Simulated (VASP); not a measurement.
## A VASP study of La2O3 (PBE + D3(BJ)): structure first, properties next

What structure and properties does PBE + D3(BJ) give La2O3, and how near are they to the measured ones? The steps: full relaxation (PBE + D3(BJ)), density, ELF and potential (PBE + D3(BJ)), band structure (PBE + D3(BJ)), total and projected DOS (PBE + D3(BJ)), core-level energies (PBE + D3(BJ)), independent-particle dielectric function (PBE + D3(BJ)) and electric field gradients (PBE + D3(BJ)). The start is a computed cell from the Materials Project.

Method: PBE with D3(BJ); plane waves and PAW (La, O), in VASP 6.6.1.

The experiments to compare with:

“Electronic Percolation Threshold of Self-Standing Ag-LaCoO3 Porous Electrodes for Practical Applications” (2019, pmc:6696329) reports for La2O3, P-3m1 lanthanum oxide, by powder XRD (commercial precursor powder): lattice constant a 0.3937 nm [mixed-phase precursor powder, partly converted to La(OH)3; paper miscalls the phase …]; lattice constant c 0.6132 nm [mixed-phase precursor powder, partly converted to La(OH)3; paper miscalls the phase …].

### 1. Set-up

Before any relaxation, the start is as follows. It takes space group P-3m1 (No. 164, trigonal). The conventional cell has a = 3.931 Å, b = 3.931 Å, c = 6.112 Å, α = 90.00°, β = 90.00°, γ = 120.00°. Nearest to La lie 7 O at 2.36 to 2.72 Å. Nearest to O lie 4 La at 2.36 to 2.44 Å. Nearest to O lie 6 La at 2.72 Å. Farther neighbours and most contacts between anions are not listed.

Coordinates:

```xyz
5
Lattice="3.9308 0.0000 0.0000 -1.9654 3.4042 0.0000 0.0000 0.0000 6.1120" Properties=species:S:1:pos:R:3 pbc="T T T"
La    1.9654    1.1347    4.6070
La    0.0000    2.2694    1.5050
O     1.9654    1.1347    2.1643
O     0.0000    2.2694    3.9477
O     0.0000    0.0000    0.0000
```

### 2. Full relaxation (PBE + D3(BJ))

Properties are meant for the cell that this level of theory prefers, so cell and atoms are relaxed first (ISIF = 3) until forces and stress are small; EDIFFG sets the threshold. PBE, the usual starting point, adds the gradient of the density. A dispersion term adds the long-range attraction that semilocal functionals lack. D3 with Becke-Johnson damping keeps a finite attraction at short range.

Contents of INCAR:

```
SYSTEM = La2O3
PREC = Accurate
ENCUT = 520
EDIFF = 1E-06
NELM = 100
ISMEAR = 0
SIGMA = 0.05
LREAL = .FALSE.
ALGO = Normal
GGA = PE
IVDW = 12
NBANDS = 26
LASPH = .TRUE.
LORBIT = 11
LWAVE = .FALSE.
LCHARG = .FALSE.
KPAR = 4
IBRION = 2
NSW = 60
ISIF = 3
EDIFFG = -0.01
```

Contents of POSCAR:

```
La2O3
1.0
    3.9307778780      0.0000000000      0.0000000000
   -1.9653889390      3.4041534990      0.0000000000
    0.0000000000      0.0000000000      6.1119535200
La O
2 3
Direct
    0.6666666700      0.3333333300      0.7537643200
    0.3333333300      0.6666666700      0.2462356800
    0.6666666700      0.3333333300      0.3541093500
    0.3333333300      0.6666666700      0.6458906500
    0.0000000000      0.0000000000      0.0000000000
```

Contents of KPOINTS:

```
Automatic mesh
0
Gamma
8 8 5
0 0 0
```

The projector-augmented-wave data sets are La and O (PBE family, release 64).

Started as:

```console
> mpirun -np 4 vasp_std
```

The log of the run:

```text
[banner, memory and clock lines left out]
running    4 mpi-ranks, on    1 nodes
 distrk:  each k-point on    1 cores,    4 groups
 distr:  one band on    1 cores,    1 groups

 POSCAR found type information on POSCAR LaO
 POSCAR found :  2 types and       5 ions
 LDA part: xc-table for (Slater+PW92), standard interpolation
 POSCAR, INCAR and KPOINTS ok, starting setup
 FFT: planning ... GRIDC
 FFT: planning ... GRID_SOFT
 FFT: planning ... GRID
 WAVECAR not read
 entering main loop
       N       E                     dE             d eps       ncg     rms          rms(c)
DAV:   1     0.474852758082E+03    0.47485E+03   -0.15758E+04  2152   0.237E+03
DAV:   2     0.907981254997E+02   -0.38405E+03   -0.37387E+03  2912   0.381E+02
DAV:   3    -0.300618899403E+02   -0.12086E+03   -0.11796E+03  3610   0.203E+02
DAV:   4    -0.464959942997E+02   -0.16434E+02   -0.16406E+02  3576   0.811E+01
DAV:   5    -0.474865736561E+02   -0.99058E+00   -0.98993E+00  3600   0.233E+01    0.149E+01
DAV:   6    -0.418435161864E+02    0.56431E+01   -0.50526E+01  3304   0.408E+01    0.754E+00
DAV:   7    -0.418191379129E+02    0.24378E-01   -0.54691E+00  4048   0.229E+01    0.348E+00
DAV:   8    -0.418162875315E+02    0.28504E-02   -0.53538E-01  3648   0.608E+00    0.124E+00
DAV:   9    -0.418137766519E+02    0.25109E-02   -0.85514E-02  3704   0.236E+00    0.367E-01
DAV:  10    -0.418162780948E+02   -0.25014E-02   -0.31992E-02  3576   0.119E+00    0.182E-01
DAV:  11    -0.418172573574E+02   -0.97926E-03   -0.10058E-02  3632   0.744E-01    0.131E-01
DAV:  12    -0.418174224009E+02   -0.16504E-03   -0.24393E-03  3320   0.349E-01    0.600E-02
DAV:  13    -0.418174482119E+02   -0.25811E-04   -0.11441E-03  3632   0.224E-01    0.213E-02
DAV:  14    -0.418174565790E+02   -0.83672E-05   -0.14388E-04  3488   0.959E-02    0.113E-02
DAV:  15    -0.418174548779E+02    0.17011E-05   -0.33521E-05  3656   0.414E-02    0.323E-03
DAV:  16    -0.418174548555E+02    0.22435E-07   -0.29414E-06  2496   0.146E-02
   1 F= -.43110589E+02 E0= -.43110589E+02  d E =-.431106E+02
 curvature:   0.00 expect dE= 0.000E+00 dE for cont linesearch  0.000E+00
 trial: gam= 0.00000 g(F)=  0.104E-04 g(S)=  0.832E-02 ort = 0.000E+00 (trialstep = 0.100E+01)
 search vector abs. value=  0.833E-02
 bond charge predicted
       N       E                     dE             d eps       ncg     rms          rms(c)
DAV:   1    -0.418505927312E+02   -0.33138E-01   -0.16657E+00  3356   0.109E+01    0.161E+00
DAV:   2    -0.418042867467E+02    0.46306E-01   -0.22053E-01  3362   0.321E+00    0.454E-01
DAV:   3    -0.417974641800E+02    0.68226E-02   -0.23181E-02  3416   0.189E+00    0.186E-01
DAV:   4    -0.417963720334E+02    0.10921E-02   -0.79112E-03  3486   0.946E-01    0.550E-02
DAV:   5    -0.417964231040E+02   -0.51071E-04   -0.11020E-03  3904   0.296E-01    0.319E-02
DAV:   6    -0.417964540661E+02   -0.30962E-04   -0.86048E-05  3790   0.767E-02    0.237E-02
DAV:   7    -0.417964885455E+02   -0.34479E-04   -0.41694E-05  3972   0.815E-02    0.567E-03
DAV:   8    -0.417964884996E+02    0.45896E-07   -0.12675E-05  3422   0.327E-02    0.453E-03
DAV:   9    -0.417964899038E+02   -0.14042E-05   -0.24639E-06  2226   0.203E-02    0.128E-03
DAV:  10    -0.417964900473E+02   -0.14351E-06   -0.14277E-06  1832   0.133E-02
   2 F= -.43110485E+02 E0= -.43110485E+02  d E =0.103579E-03
[...]
3 F= -.43112663E+02 E0= -.43112663E+02  d E =-.207390E-02
 curvature:  -0.25 expect dE=-0.723E-04 dE for cont linesearch -0.383E-07
 trial: gam= 0.03969 g(F)=  0.294E-03 g(S)=  0.443E-06 ort =-0.360E-04 (trialstep = 0.899E+00)
 search vector abs. value=  0.305E-03
 bond charge predicted
       N       E                     dE             d eps       ncg     rms          rms(c)
DAV:   1    -0.418085741038E+02    0.67944E-03   -0.28432E-02  2758   0.122E+00    0.643E-02
DAV:   2    -0.418087687188E+02   -0.19462E-03   -0.29586E-03  3520   0.533E-01    0.353E-02
DAV:   3    -0.418087619585E+02    0.67604E-05   -0.20977E-04  3756   0.136E-01    0.196E-02
DAV:   4    -0.418087598751E+02    0.20834E-05   -0.36135E-05  3536   0.505E-02    0.899E-03
DAV:   5    -0.418087614308E+02   -0.15558E-05   -0.12833E-05  3798   0.261E-02    0.518E-03
DAV:   6    -0.418087619576E+02   -0.52679E-06   -0.17576E-06  1904   0.121E-02
   4 F= -.43112808E+02 E0= -.43112808E+02  d E =-.145476E-03
 trial-energy change:   -0.000145  1 .order   -0.000144   -0.000264   -0.000025
 step:   0.9939(harm=  0.9939)  dis= 0.00264  next Energy=   -43.112808 (dE=-0.146E-03)
 reached required accuracy - stopping structural energy minimisation
```

Elapsed: 80 s, on 4 MPI ranks of AMD EPYC 7R43, shared host; peak memory 0.93 GiB; 5.3 min of CPU time.

Lines that name or quote the potential files are left out of all logs, and their timing lines are given in words.

From OUTCAR (step 2):

```text
ion  position               nearest neighbor table
   1  0.667  0.333  0.754-   4 2.36   4 2.36   4 2.36   3 2.44   5 2.72   5 2.72   5 2.72
   2  0.333  0.667  0.246-   3 2.36   3 2.36   3 2.36   4 2.44   5 2.72   5 2.72   5 2.72
   3  0.667  0.333  0.354-   2 2.36   2 2.36   2 2.36   1 2.44
   4  0.333  0.667  0.646-   1 2.36   1 2.36   1 2.36   2 2.44
   5  0.000  0.000  0.000-   1 2.72   2 2.72   1 2.72   2 2.72   1 2.72   2 2.72

  LATTYP: Found a hexagonal cell.
 ALAT       =     3.9307778780
 C/A-ratio  =     1.5548966921

 Subroutine GETGRP returns: Found 12 space group operations
 (whereof 12 operations were pure point group operations)

The static configuration has the point symmetry D_3d.

 Found     40 irreducible k-points:

   k-points           NKPTS =     40   k-points in BZ     NKDIM =     40   number of bands    NBANDS=     26

   dimension x,y,z NGX =    30 NGY =   30 NGZ =   48
   dimension x,y,z NGXF=    60 NGYF=   60 NGZF=   96

   ENCUT  =  520.0 eV  38.22 Ry    6.18 a.u.   7.31  7.31 11.36*2*pi/ulx,y,z

   NELECT =      40.0000    total number of electrons

 k-points in reciprocal lattice and weights: Automatic mesh
   0.00000000  0.00000000  0.00000000       0.003
   0.12500000  0.00000000  0.00000000       0.019
   0.25000000  0.00000000  0.00000000       0.019
   0.37500000  0.00000000  0.00000000       0.019
   0.50000000  0.00000000  0.00000000       0.009
   0.12500000  0.12500000  0.00000000       0.019
   0.25000000  0.12500000  0.00000000       0.038
   0.37500000  0.12500000  0.00000000       0.038
   0.25000000  0.25000000  0.00000000       0.019
[...]
0.25000000  0.25000000  0.40000000       0.038
   0.37500000  0.25000000  0.40000000       0.038

 Edisp (eV)   -1.30341

 average (electrostatic) potential at core
       1 -94.8274       2 -94.8274       3 -66.9941       4 -66.9941       5 -66.5001

 E-fermi :   6.2933

 k-point     1 :       0.0000    0.0000    0.0000
  band No.  band energies     occupation
    ...
     16       3.9627      2.00000
     17       4.3834      2.00000
     18       5.6667      2.00000
     19       5.6667      2.00000
     20       5.9367      2.00000
     21      10.4040      0.00000
     22      10.6729      0.00000
     23      10.6729      0.00000
     24      11.2759      0.00000
     25      11.4724      0.00000
    ...

 k-point     2 :       0.1250    0.0000    0.0000
  band No.  band energies     occupation
    ...
     16       4.0250      2.00000
     17       4.7825      2.00000
     18       5.4475      2.00000
     19       5.6559      2.00000
     20       5.8790      2.00000
     21      10.5058      0.00000
     22      10.6886      0.00000
     23      10.7858      0.00000
     24      11.3057      0.00000
     25      11.4187      0.00000
    ...

 k-point     3 :       0.2500    0.0000    0.0000
  band No.  band energies     occupation
    ...
     16       4.4165      2.00000
     17       5.0685      2.00000
     18       5.1678      2.00000
     19       5.6778      2.00000
     20       5.8238      2.00000
     21      10.2830      0.00000
     22      10.7655      0.00000
     23      11.0317      0.00000
     24      11.3623      0.00000
     25      11.3736      0.00000
    ...

 Edisp (eV)   -1.30405

  Total       0.00401     0.00401    -0.01821     0.00000    -0.00000     0.00000
  in kB       0.07924     0.07924    -0.35957     0.00000    -0.00000     0.00000
  external pressure =       -0.07 kB  Pullay stress =        0.00 kB

  energy-cutoff  :      520.00
  volume of cell :       81.13
      direct lattice vectors                 reciprocal lattice vectors
     3.918928467 -0.000000000 -0.000000000     0.255171792  0.147323503 -0.000000000
    -1.959464234  3.393891608 -0.000000000    -0.000000000  0.294647006 -0.000000000
     0.000000000  0.000000000  6.099455989     0.000000000  0.000000000  0.163949048

 POSITION                                       TOTAL-FORCE (eV/Angst)
 -----------------------------------------------------------------------------------
      1.95946      1.13130      4.59993         0.000000      0.000000      0.005683
     -0.00000      2.26259      1.49953        -0.000000     -0.000000     -0.005683
      1.95946      1.13130      2.15975        -0.000000     -0.000000     -0.007507
     -0.00000      2.26259      3.93970         0.000000      0.000000      0.007507
      3.91893      0.00000      6.09946         0.000000      0.000000     -0.000000
 -----------------------------------------------------------------------------------
    total drift:                                0.000000      0.000000     -0.000000

  FREE ENERGIE OF THE ION-ELECTRON SYSTEM (eV)
  ---------------------------------------------------
  free  energy   TOTEN  =       -43.1128080710 eV

  energy  without entropy=      -43.1128080710  energy(sigma->0) =      -43.11280807

 reached required accuracy - stopping structural energy minimisation

 total charge
# of ion       s       p       d       f       tot
--------------------------------------------------
    1        2.020   5.698   0.652   0.247   8.617
    2        2.020   5.698   0.652   0.247   8.617
    3        1.570   3.468   0.000   0.000   5.038
    4        1.570   3.468   0.000   0.000   5.038
    5        1.557   3.384   0.000   0.000   4.941
--------------------------------------------------
tot          8.737  21.717   1.303   0.495  32.252

[... 3 further parts left out ...]
```

CONTCAR:

```
La2O3
   1.00000000000000
     3.9189284671347875   -0.0000000000000000   -0.0000000000000000
    -1.9594642335673937    3.3938916081706831   -0.0000000000000000
     0.0000000000000000    0.0000000000000000    6.0994559889088196
  La              O
     2     3
Direct
     0.6666666699999979    0.3333333300000021    0.7541538505214168
     0.3333333300000021    0.6666666699999979    0.2458461494785832
     0.6666666699999979    0.3333333300000021    0.3540896943664404
     0.3333333300000021    0.6666666699999979    0.6459103056335597
     1.0000000000000000    0.0000000000000000    1.0000000000000000
```

The gap is read on the k-mesh alone, so it is an upper bound where the band edges lie off the mesh, and a coarse mesh can show a gap where there is none. The run keeps the 12 symmetry operations of its start, so it cannot find a distortion of lower symmetry.

Step by step:

| step | energy less that of the first step (eV) | largest force (eV/Å) | pressure (GPa) | volume (Å³) |
| --- | --- | --- | --- | --- |
| 1 | 0.0000 | 0.0104 | -1.04 | 81.78 |
| 2 | 0.0001 | 0.1136 | 1.09 | 80.54 |
| 3 | -0.0021 | 0.0551 | 0.00 | 81.16 |
| 4 | -0.0022 | 0.0075 | -0.01 | 81.13 |

| conventional cell, symmetrised | before | after | change |
| --- | --- | --- | --- |
| a (Å) | 3.931 | 3.919 | -0.3 % |
| b (Å) | 3.931 | 3.919 | -0.3 % |
| c (Å) | 6.112 | 6.099 | -0.2 % |
| volume (Å³/atom) | 16.36 | 16.23 | -0.8 % |

The relaxed structure:

```
La O
1.0
     3.91893    0.00000    0.00000
    -1.95946    3.39389    0.00000
     0.00000    0.00000    6.09946
La O
2 3
Cartesian
  1.9595 1.1313 4.5999
  0.0000 2.2626 1.4995
  1.9595 1.1313 2.1598
  0.0000 2.2626 3.9397
  0.0000 0.0000 0.0000
```

This step gave:

| Item | Value |
| --- | --- |
| electrons | 40 |
| bands | 26 |
| irreducible k-points | 40 |
| symmetry operations | 12 |
| free energy (TOTEN) | -43.11 eV |
| Fermi energy | 6.293 eV |
| pressure | -0.006703 GPa |
| metallic, judged on the points sampled | no |
| valence top at k | 0.25, 0.25, 0.4 |
| conduction bottom at k | 0.5, 0, 0 |
| least direct gap at k | 0.375, 0.25, 0 |
| SCF cycles over all ionic steps | 40 |
| gap on the k-mesh | 3.899 eV |
| least direct gap on the k-mesh | 4.07 eV |

It ends with a largest force of 0.008 eV/Å and a pressure of -0.01 GPa.

(Part 1 of 5 ends here.)

[Lines on the potential files, build, host, timing and source positions are cut from VASP's logs without a mark.]

[Logs are printed without paths, hosts, clocks, repeated set-up lines and the standing remarks that a program may print on its own settings, such as how far it seeks lower states.]

[Hosts, paths, dates, database ids (printed as entryN), source tags and the programs' standing remarks are cut or masked in the printed files.]

[A measured line is paired with the nearest computed mode of its activity, which favours agreement.]

[In band tables of VASP the shares of atoms and orbitals are scaled to a sum of 1 inside the atoms' spheres.]
